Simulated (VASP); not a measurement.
# TlPd3 (I4/mmm) in VASP: further runs

Runs on TlPd3. Level: PBEsol. Tasks: electric field gradients.

Program: VASP 6.6.1. These are calculated values, not measurements. Logs are shortened: lines on timing, memory, paths and dates and some standing lists are left out, and cuts for length are marked.

**1. The cell of the first run**

It takes space group I4/mmm (No. 139, tetragonal). The conventional cell has a = 4.227 Å, b = 4.227 Å, c = 7.644 Å, α = 90.00°, β = 90.00°, γ = 90.00°. Tl (site symmetry 4/mmm) has 14 Pd at 2.85 to 3.82 Å within 3.9 Å. Within 3.9 Å of Pd (site symmetry -4m2) lie 4 Tl at 2.85 Å and 10 Pd at 2.85 to 3.82 Å. Pd (site symmetry 4/mmm) has 8 Pd at 2.85 Å and 6 Tl at 2.99 to 3.82 Å within 3.9 Å.

**2. Electric field gradients, PBEsol (17.08 Å³/atom)**

Contents of INCAR:

```
SYSTEM = TlPd3
PREC = Accurate ; ENCUT = 520
EDIFF = 1E-8 ; ISMEAR = -1
SIGMA = 0.08 ; LREAL = .FALSE.
LASPH = .TRUE. ; NELM = 100
ALGO = Normal ; ISIF = 2
LWAVE = .FALSE. ; LCHARG = .FALSE.
GGA = PS ; LEFG = .TRUE.
NBANDS = 30
```

Contents of KPOINTS:

```
Automatic mesh
0
G
  12 12 12
  0 0 0
```

Contents of POSCAR:

```
TlPd3
1.0
   -2.1136573809      2.1136573809      3.8220186648
    2.1136573809     -2.1136573809      3.8220186648
    2.1136573809      2.1136573809     -3.8220186648
Tl Pd
1 3
Direct
    0.0000000000      0.0000000000      0.0000000000
    0.7500000000      0.2500000000      0.5000000000
    0.2500000000      0.7500000000      0.5000000000
    0.5000000000      0.5000000000      0.0000000000
```

Potentials or basis: VASP PAW PBE potentials, release 64 (Tl_d, Pd).

The run is started by

```sh
> cat potpaw_PBE.64/Tl_d/POTCAR potpaw_PBE.64/Pd/POTCAR > POTCAR
> mpirun -np 1 vasp_std > vasp.out
```

OUTCAR:

```text
SYSTEM = TlPd3
   PREC = Accurate
   ENCUT = 520
   EDIFF = 1E-8
   ISMEAR = -1
   LREAL = .FALSE.
   LASPH = .TRUE.
   NELM = 100
   ISIF = 2
   GGA = PS

 ion  position               nearest neighbor table
   1  0.000  0.000  0.000-   2 2.85   3 2.85   2 2.85   3 2.85   2 2.85   3 2.85   2 2.85   3 2.85
                             4 2.99   4 2.99   4 2.99   4 2.99
   2  0.750  0.250  0.500-   1 2.85   4 2.85   1 2.85   4 2.85   4 2.85   1 2.85   4 2.85   1 2.85
                             3 2.99   3 2.99   3 2.99   3 2.99
   3  0.250  0.750  0.500-   1 2.85   4 2.85   1 2.85   4 2.85   1 2.85   4 2.85   1 2.85   4 2.85
                             2 2.99   2 2.99   2 2.99   2 2.99
   4  0.500  0.500  0.000-   2 2.85   3 2.85   2 2.85   3 2.85   3 2.85   2 2.85   3 2.85   2 2.85
                             1 2.99   1 2.99   1 2.99   1 2.99

  LATTYP: Found a body centered tetragonal cell.
 ALAT       =     4.2273147618
 C/A-ratio  =     1.8082489146

  Lattice vectors:

 A1 = (  -2.1136573809,   2.1136573809,   3.8220186648)
 A2 = (   2.1136573809,  -2.1136573809,   3.8220186648)
 A3 = (   2.1136573809,   2.1136573809,  -3.8220186648)

Analysis of symmetry for initial positions (statically):
=====================================================================
 Subroutine PRICEL returns:
 Original cell was already a primitive cell.

 Routine SETGRP: Setting up the symmetry group for a
 body centered tetragonal supercell.

 Subroutine GETGRP returns: Found 16 space group operations
 (whereof 16 operations were pure point group operations)
 out of a pool of 16 trial point group operations.

The static configuration has the point symmetry D_4h.

Analysis of symmetry for dynamics (positions and initial velocities):
=====================================================================
 Subroutine PRICEL returns:
 Original cell was already a primitive cell.

 Routine SETGRP: Setting up the symmetry group for a
 body centered tetragonal supercell.

 Subroutine GETGRP returns: Found 16 space group operations
 (whereof 16 operations were pure point group operations)
 out of a pool of 16 trial point group operations.

The dynamic configuration has the point symmetry D_4h.

 Subroutine INISYM returns: Found 16 space group operations
 (whereof 16 operations are pure point group operations),
 and found     1 'primitive' translations

----------------------------------------------------------------------------------------

                                     Primitive cell

  volume of cell :      68.3002

  direct lattice vectors                    reciprocal lattice vectors
    -2.113657381  2.113657381  3.822018665     0.000000000  0.236556788  0.130820921
     2.113657381 -2.113657381  3.822018665     0.236556788  0.000000000  0.130820921
     2.113657381  2.113657381 -3.822018665     0.236556788  0.236556788  0.000000000

  length of vectors
     4.852104875  4.852104875  4.852104875     0.270320600  0.270320600  0.334541817

  position of ions in fractional coordinates (direct lattice)
     0.000000000  0.000000000  0.000000000
     0.750000000  0.250000000  0.500000000
     0.250000000  0.750000000  0.500000000
     0.500000000  0.500000000  0.000000000

  ion indices of the primitive-cell ions
   primitive index   ion index
                 1           1
                 2           2
                 3           3
                 4           4

----------------------------------------------------------------------------------------

 KPOINTS: Automatic mesh

Automatic generation of k-mesh.
 Grid dimensions read from file:
 generate k-points for:   12   12   12

 Generating k-lattice:

  Cartesian coordinates                     Fractional coordinates (reciprocal lattice)
[... 44 lines left out ...]
   total plane-waves  NPLWV =  46656
   dimension x,y,z NGX =    36 NGY =   36 NGZ =   36
   dimension x,y,z NGXF=    72 NGYF=   72 NGZF=   72
   ions per type =               1   3
   NGX,Y,Z   is equivalent  to a cutoff of  12.33, 12.33, 12.33 a.u.
   NGXF,Y,Z  is equivalent  to a cutoff of  24.67, 24.67, 24.67 a.u.
 SYSTEM =  TlPd3
   PREC   = accura    normal or accurate (medium, high low for compatibility)
   ISTART =      0    job   : 0-new  1-cont  2-samecut
   ICHARG =      2    charge: 1-file 2-atom 10-const
   ISPIN  =      1    spin polarized calculation?
   LNONCOLLINEAR =      F non collinear calculations
   LSORBIT =      F    spin-orbit coupling
   LASPH  =      T    aspherical Exc in radial PAW
   ENCUT  =  520.0 eV  38.22 Ry    6.18 a.u.   9.02  9.02  9.02*2*pi/ulx,y,z
   NELM   =    100;   NELMIN=  2; NELMDL= -5     # of ELM steps
   EDIFF  = 0.1E-07   stopping-criterion for ELM
   LREAL  =      F    real-space projection
   EDIFFG = 0.1E-06   stopping-criterion for IOM
   NSW    =      0    number of steps for IOM
   IBRION =     -1    ionic relax: 0-MD 1-quasi-New 2-CG
   NFREE  =      0    steps in history (QN), initial steepest desc. (CG)
   ISIF   =      2    stress and relaxation
   ISYM   =      2    0-nonsym 1-usesym 2-fastsym
   POTIM  = 0.5000    time-step for ionic-motion
   TEBEG  =    0.0;   TEEND  =   0.0 temperature during run
   PSTRESS=    0.0 pullay stress
   NELECT =      43.0000    total number of electrons
   NUPDOWN=      -1.0000    fix difference up-down
   EMIN   =  10.00;   EMAX   =-10.00  energy-range for DOS
   EFERMI =   0.00;   METHOD = LEGACY
   ISMEAR =    -1;   SIGMA  =   0.08  broadening in eV -4-tet -1-fermi 0-gaus
   EFERMI_NEDOS =   21; number of points for ismear=-14 and -15
   IALGO  =     38    algorithm
   IMIX   =      4    mixing-type and parameters
     AMIX     =   0.40;   BMIX     =  1.00
     AMIX_MAG =   1.60;   BMIX_MAG =  1.00
  volume/ion in A,a.u.               =      17.08       115.23
  Fermi-wavevector in a.u.,A,eV,Ry     =   1.403105  2.651485 26.785858  1.968705
  Thomas-Fermi vector in A             =   2.525801
   LORBIT       =      0    0 simple, 1 ext, 2 COOP (PROOUT), +10 PAW based schemes
   GGA     = PS    functional components
   LHFCALC =     F    Hartree Fock is set to
   AEXX    =    0.0000 exact exchange contribution
   IVDW    =     0    specifies the selected vdW correction
   LEPSILON=     F    determine dielectric tensor
   LRPA    =     F    only Hartree local field effects (RPA)
 non-spin polarized calculation
  energy-cutoff  :      520.00
  volume of cell :       68.30
 maximum number of plane-waves:      1862
   NGX = 17   NGY = 17   NGZ = 17

 number of electron      42.9999997 magnetization

 Free energy of the ion-electron system (eV)
  ---------------------------------------------------
  ext. energy  EPLUGINS =         0.00000000
  ---------------------------------------------------
  free energy    TOTEN  =       -21.32990726 eV

  energy without entropy =      -21.29288933  energy(sigma->0) =      -21.31139830

 E-fermi :   8.8909     XC(G=0): -12.6603

 val. band max:        8.8878632065   @ k =   0.3333   0.0833   0.0833
 cond. band min:       8.9057243574   @ k =   0.4167   0.2500   0.1667
 fundamental gap:      0.0178611509
 Fermi energy:         8.8909334857

 k-point     1 :       0.0000    0.0000    0.0000
  band No.  band energies     occupation
      1      -2.3268      2.00000
      2      -2.2909      2.00000
      3      -2.2874      2.00000
      4      -2.2874      2.00000
      5      -2.2774      2.00000
      6      -0.1851      2.00000
[... 781 lines left out ...]
     29      19.5282      0.00000
     30      20.1053      0.00000

 [... further k-points ...]

------------------------ aborting loop because EDIFF is reached ----------------------------------------

  FORCE on cell =-STRESS in cart. coord.  units (eV):
  Direction    XX          YY          ZZ          XY          YZ          ZX
  --------------------------------------------------------------------------------------
  -------------------------------------------------------------------------------------
  Total       -3.5348568     -3.5348568     -3.4717859      0.0000000      0.0000000      0.0000000
  in kB      -82.9202167    -82.9202167    -81.4407073      0.0000000      0.0000000      0.0000000
  external PRESSURE =     -82.4270469 kB  Pullay stress =       0.0000000 kB

 VOLUME and BASIS-vectors are now :
 -----------------------------------------------------------------------------
  energy-cutoff  :      520.00
  volume of cell :       68.30
      direct lattice vectors                 reciprocal lattice vectors
    -2.113657381  2.113657381  3.822018665     0.000000000  0.236556788  0.130820921
     2.113657381 -2.113657381  3.822018665     0.236556788  0.000000000  0.130820921
     2.113657381  2.113657381 -3.822018665     0.236556788  0.236556788  0.000000000

 POSITION                                       TOTAL-FORCE (eV/Angst)
 -----------------------------------------------------------------------------------
      0.00000      0.00000      0.00000         0.000000      0.000000     -0.000000
     -0.00000      2.11366      1.91101         0.000000      0.000000     -0.000000
      2.11366     -0.00000      1.91101        -0.000000     -0.000000      0.000000
      0.00000      0.00000      3.82202         0.000000      0.000000     -0.000000
 -----------------------------------------------------------------------------------
    total drift:                               -0.000000      0.000000      0.000000

  FREE ENERGIE OF THE ION-ELECTRON SYSTEM (eV)
  ---------------------------------------------------
  free  energy   TOTEN  =       -21.3299072599 eV

  energy  without entropy=      -21.2928893345  energy(sigma->0) =      -21.31139830

 Electric field gradients (V/A^2)
---------------------------------------------------------------------
 ion       V_xx      V_yy      V_zz      V_xy      V_xz      V_yz
---------------------------------------------------------------------
   1      16.561    16.561   -33.123     0.001     0.000     0.000
   2      -8.747    -8.747    17.494    -0.001    -0.001    -0.001
   3      -8.747    -8.747    17.494    -0.001    -0.001    -0.001
   4      11.946    11.946   -23.893    -0.001    -0.001    -0.001
---------------------------------------------------------------------

 Electric field gradients after diagonalization (V/A^2)
 (convention: |V_zz| > |V_xx| > |V_yy|)
----------------------------------------------------------------------
 ion       V_xx      V_yy      V_zz     asymmetry (V_yy - V_xx)/ V_zz
----------------------------------------------------------------------
   1      16.562    16.561   -33.123       0.000
   2      -8.748    -8.746    17.494       0.000
   3      -8.748    -8.746    17.494       0.000
   4      11.947    11.946   -23.893       0.000
----------------------------------------------------------------------

           NMR quadrupolar parameters

 Cq : quadrupolar parameter    Cq=e*Q*V_zz/h
 eta: asymmetry parameters     (V_yy - V_xx)/ V_zz
 Q  : nuclear electric quadrupole moment in mb (millibarn)
----------------------------------------------------------------------
 ion       Cq(MHz)       eta       Q (mb)
----------------------------------------------------------------------
   1      -0.080       0.000       1.000
   2       0.042       0.000       1.000
   3       0.042       0.000       1.000
   4      -0.058       0.000       1.000
----------------------------------------------------------------------
```

Wall time 5.2 min (1 thread of AMD EPYC 7R13 (Zen 3), shared host); peak memory 0.39 GiB.

Results:

| Item | Value |
| --- | --- |
| Free energy | -21.3299 eV |
| Pressure | -8.2 GPa |
| Band gap on the k mesh | zero (an odd number of electrons rules out a gap without spin polarisation) |
| Largest electric field gradient by atom | Tl -33.1; Pd +17.5, -23.9 (each value once) V/Å² |

Levels at points of the mesh, in eV from the Fermi level:
```
           k point  band 18  band 19  band 20  band 21  band 22  band 23  band 24  band 25
(0.00, 0.00, 0.00)    -0.84    -0.76    -0.76    -0.31     2.48     3.18     5.52     5.52
(0.50, 0.00, 0.00)    -1.36    -1.35    -1.28    -0.50    -0.19     2.63     3.66     6.00
(0.50, 0.50, 0.00)    -0.92    -0.82    -0.68    -0.57    -0.54    -0.28     0.79     3.19
(0.50, 0.50, 0.50)    -0.95    -0.49    -0.31    -0.31    -0.31     0.72     0.72     4.97
```

Electric field gradients, principal values (V/Å²):
| atom | least | middle | greatest (by size) |
| --- | --- | --- | --- |
| 1 Tl | 16.561 | 16.562 | -33.123 |
| 2 Pd | -8.746 | -8.748 | 17.494 |
| 3 Pd | -8.746 | -8.748 | 17.494 |
| 4 Pd | 11.946 | 11.947 | -23.893 |

Caveat: the cell stands under tension; without QUAD_EFG the Cq values of the log hold for a quadrupole moment of 1 mb, not for the nuclei; the PAW data sets were made with another functional, which shifts forces and pressure a little; spin-orbit coupling is left out, which moves the levels of the heavy elements.

**3. Electric field gradients, PBEsol (16.75 Å³/atom)**

This run uses another cell than the first one, of 16.75 Å³/atom.

Contents of INCAR:

```
SYSTEM = TlPd3
  ALGO = Normal
  EDIFF = 1E-8
  ENCUT = 520
  GGA = PS
  ISIF = 2
  ISMEAR = -1
  LASPH = .True.
  LCHARG = .False.
  LEFG = .True.
  LREAL = .False.
  LWAVE = .False.
  NBANDS = 30
  NELM = 80
  PREC = Accurate
  SIGMA = 0.08
```

Contents of KPOINTS:

```
k-points
0
Gamma
  12 12 12
  0 0 0
```

Contents of POSCAR:

```
TlPd3
1.0
   -2.1002794441      2.1002794441      3.7978280252
    2.1002794441     -2.1002794441      3.7978280252
    2.1002794441      2.1002794441     -3.7978280252
Tl Pd
1 3
Direct
    0.0000000000      0.0000000000      0.0000000000
    0.7500000000      0.2500000000      0.5000000000
    0.2500000000      0.7500000000      0.5000000000
    0.5000000000      0.5000000000      0.0000000000
```

Potentials or basis: VASP PAW PBE potentials, release 64 (Tl_d, Pd).

The run is started by

```sh
> cat potpaw_PBE.64/Tl_d/POTCAR potpaw_PBE.64/Pd/POTCAR > POTCAR
> mpirun -np 1 vasp_std > vasp.out
```

OUTCAR:

```text
SYSTEM = TlPd3
   EDIFF = 1E-8
   ENCUT = 520
   GGA = PS
   ISIF = 2
   ISMEAR = -1
   LASPH = .True.
   LREAL = .False.
   NELM = 80
   PREC = Accurate

 ion  position               nearest neighbor table
   1  0.000  0.000  0.000-   2 2.83   3 2.83   2 2.83   3 2.83   2 2.83   3 2.83   2 2.83   3 2.83
                             4 2.97   4 2.97   4 2.97   4 2.97
   2  0.750  0.250  0.500-   4 2.83   1 2.83   1 2.83   4 2.83   1 2.83   4 2.83   4 2.83   1 2.83
                             3 2.97   3 2.97   3 2.97   3 2.97
   3  0.250  0.750  0.500-   1 2.83   4 2.83   1 2.83   4 2.83   1 2.83   4 2.83   1 2.83   4 2.83
                             2 2.97   2 2.97   2 2.97   2 2.97
   4  0.500  0.500  0.000-   3 2.83   2 2.83   2 2.83   3 2.83   2 2.83   3 2.83   3 2.83   2 2.83
                             1 2.97   1 2.97   1 2.97   1 2.97
[... 1027 lines left out ...]
   1      16.786    16.786   -33.572     0.001     0.000     0.000
   2      -9.020    -9.020    18.039    -0.000    -0.001    -0.001
   3      -9.020    -9.020    18.039    -0.000    -0.001    -0.001
   4      12.286    12.286   -24.571    -0.000    -0.001    -0.001
---------------------------------------------------------------------

 Electric field gradients after diagonalization (V/A^2)
 (convention: |V_zz| > |V_xx| > |V_yy|)
----------------------------------------------------------------------
 ion       V_xx      V_yy      V_zz     asymmetry (V_yy - V_xx)/ V_zz
----------------------------------------------------------------------
   1      16.787    16.785   -33.572       0.000
   2      -9.020    -9.019    18.039       0.000
   3      -9.020    -9.019    18.039       0.000
   4      12.286    12.285   -24.571       0.000
----------------------------------------------------------------------

           NMR quadrupolar parameters

 Cq : quadrupolar parameter    Cq=e*Q*V_zz/h
 eta: asymmetry parameters     (V_yy - V_xx)/ V_zz
 Q  : nuclear electric quadrupole moment in mb (millibarn)
----------------------------------------------------------------------
 ion       Cq(MHz)       eta       Q (mb)
----------------------------------------------------------------------
   1      -0.081       0.000       1.000
   2       0.044       0.000       1.000
   3       0.044       0.000       1.000
   4      -0.059       0.000       1.000
----------------------------------------------------------------------
```

OSZICAR:

```text
N       E                     dE             d eps       ncg     rms          rms(c)
DAV:   1     0.275661914541E+03    0.27566E+03   -0.21897E+04  9796   0.138E+03
DAV:   2    -0.146765923147E+02   -0.29034E+03   -0.27673E+03 10422   0.333E+02
DAV:   3    -0.220861041770E+02   -0.74095E+01   -0.73432E+01 11228   0.558E+01
DAV:   4    -0.221394176022E+02   -0.53313E-01   -0.53303E-01 10776   0.467E+00
DAV:   5    -0.221402358340E+02   -0.81823E-03   -0.81822E-03 11354   0.636E-01    0.139E+01
DAV:   6    -0.214858841366E+02    0.65435E+00   -0.19535E+00 10656   0.103E+01    0.706E+00
DAV:   7    -0.214127957069E+02    0.73088E-01   -0.27031E-01 10614   0.512E+00    0.447E+00
DAV:   8    -0.214014854722E+02    0.11310E-01   -0.18427E-01 10880   0.459E+00    0.188E+00
DAV:   9    -0.213873145806E+02    0.14171E-01   -0.72281E-02 10524   0.269E+00    0.413E-01
DAV:  10    -0.213860199830E+02    0.12946E-02   -0.49728E-03 10608   0.660E-01    0.530E-02
DAV:  11    -0.213860133740E+02    0.66090E-05   -0.31026E-04 11148   0.134E-01    0.240E-02
DAV:  12    -0.213860062550E+02    0.71189E-05   -0.36310E-05 10992   0.569E-02    0.435E-03
DAV:  13    -0.213860065109E+02   -0.25586E-06   -0.10772E-06 11034   0.934E-03    0.161E-03
DAV:  14    -0.213860064521E+02    0.58822E-07   -0.53903E-08 11234   0.210E-03    0.485E-04
DAV:  15    -0.213860064201E+02    0.31932E-07   -0.78458E-09  6186   0.649E-04    0.155E-04
DAV:  16    -0.213860064188E+02    0.12806E-08   -0.86072E-10  5736   0.206E-04
   1 F= -.21386006E+02 E0= -.21367904E+02  d E =-.362058E-01
```

stdout:

```text
POSCAR found type information on POSCAR TlPd
 POSCAR found :  2 types and       4 ions
 scaLAPACK will be used
 -----------------------------------------------------------------------------
|                                                                             |
|                                                                             |
|     You enforced a specific xc type in the INCAR file but a different       |
|     I HOPE YOU KNOW WHAT YOU ARE DOING!                                     |
|                                                                             |
 -----------------------------------------------------------------------------

 LDA part: xc-table for (Slater+PW92), standard interpolation
 POSCAR, INCAR and KPOINTS ok, starting setup
 FFT: planning ... GRIDC
 FFT: planning ... GRID_SOFT
 FFT: planning ... GRID
 WAVECAR not read
 entering main loop
ion   1

ion   2

ion   3

ion   4
```

Run time: 7.9 min. Hardware: 1 thread of Intel Xeon 8259CL, shared host; peak memory 0.42 GiB.

What came out:

| Quantity | Value |
| --- | --- |
| Free energy | -21.3860 eV |
| Pressure | -5.9 GPa |
| Band gap on the k mesh | zero (an odd number of electrons rules out a gap without spin polarisation) |
| Largest electric field gradient by atom | Tl -33.6; Pd +18.0, -24.6 (each value once) V/Å² |

Electric field gradients, principal values (V/Å²):
```csv
atom,least,middle,greatest (by size)
1 Tl,16.785,16.787,-33.572
2 Pd,-9.019,-9.020,18.039
3 Pd,-9.019,-9.020,18.039
4 Pd,12.285,12.286,-24.571
```

Caveat: the cell stands under tension; without QUAD_EFG the Cq values of the log hold for a quadrupole moment of 1 mb, not for the nuclei; the PAW data sets were made with another functional, which shifts forces and pressure a little; spin-orbit coupling is left out, which moves the levels of the heavy elements.

(Continued in part 2 of 2.)
